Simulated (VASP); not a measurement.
A run of VASP 6.6.1 is set up as follows.

INCAR

```
SYSTEM = NbB2
PREC = Accurate ; ENCUT = 600
EDIFF = 1E-7 ; ISMEAR = -1
SIGMA = 0.15 ; LREAL = .False.
LASPH = .True. ; NELM = 100
ALGO = Normal ; ISIF = 3
LWAVE = .False. ; LCHARG = .False.
GGA = PE ; IBRION = 2
NSW = 80 ; EDIFFG = -0.001
```

File KPOINTS:

```
regular mesh
0
Gamma
  15 15 12
  0 0 0
```

POSCAR

```
NbB2
1.0
    3.1082256529      0.0000000000      0.0000000000
   -1.5541128265      2.6918023761      0.0000000000
    0.0000000000      0.0000000000      3.3285446743
Nb B
1 2
Direct
    0.0000000000      0.0000000000      0.0000000000
    0.3333333333      0.6666666667      0.5000000000
    0.6666666667      0.3333333333      0.5000000000
```

Potentials or basis: VASP PAW PBE potentials, release 64 (Nb_sv, B).

Run with:

```bash
$ cat potpaw_PBE.64/Nb_sv/POTCAR potpaw_PBE.64/B/POTCAR > POTCAR
$ mpirun -np 1 vasp_std > vasp.out
```

Task: What does it give for the relaxed cell?

Result: a = 3.108 Å, b = 3.108 Å, c = 3.329 Å, α = 90.00°, β = 90.00°, γ = 120.00°.

Task: Estimate the relaxed volume.

Result: 9.28 Å³/atom.

Final structure:
```
Nb B
1.0
     3.10774    0.00000    0.00000
    -1.55387    2.69139    0.00000
     0.00000    0.00000    3.32871
Nb B
1 2
Direct
  0.00000 0.00000 0.00000
  0.33333 0.66667 0.50000
  0.66667 0.33333 0.50000
```

The PBE cell relaxation behind this (3 atoms in its input) took 5.2 min of wall time on one MPI rank of Intel Xeon Platinum 8488C (Sapphire Rapids). The host was shared with other jobs.
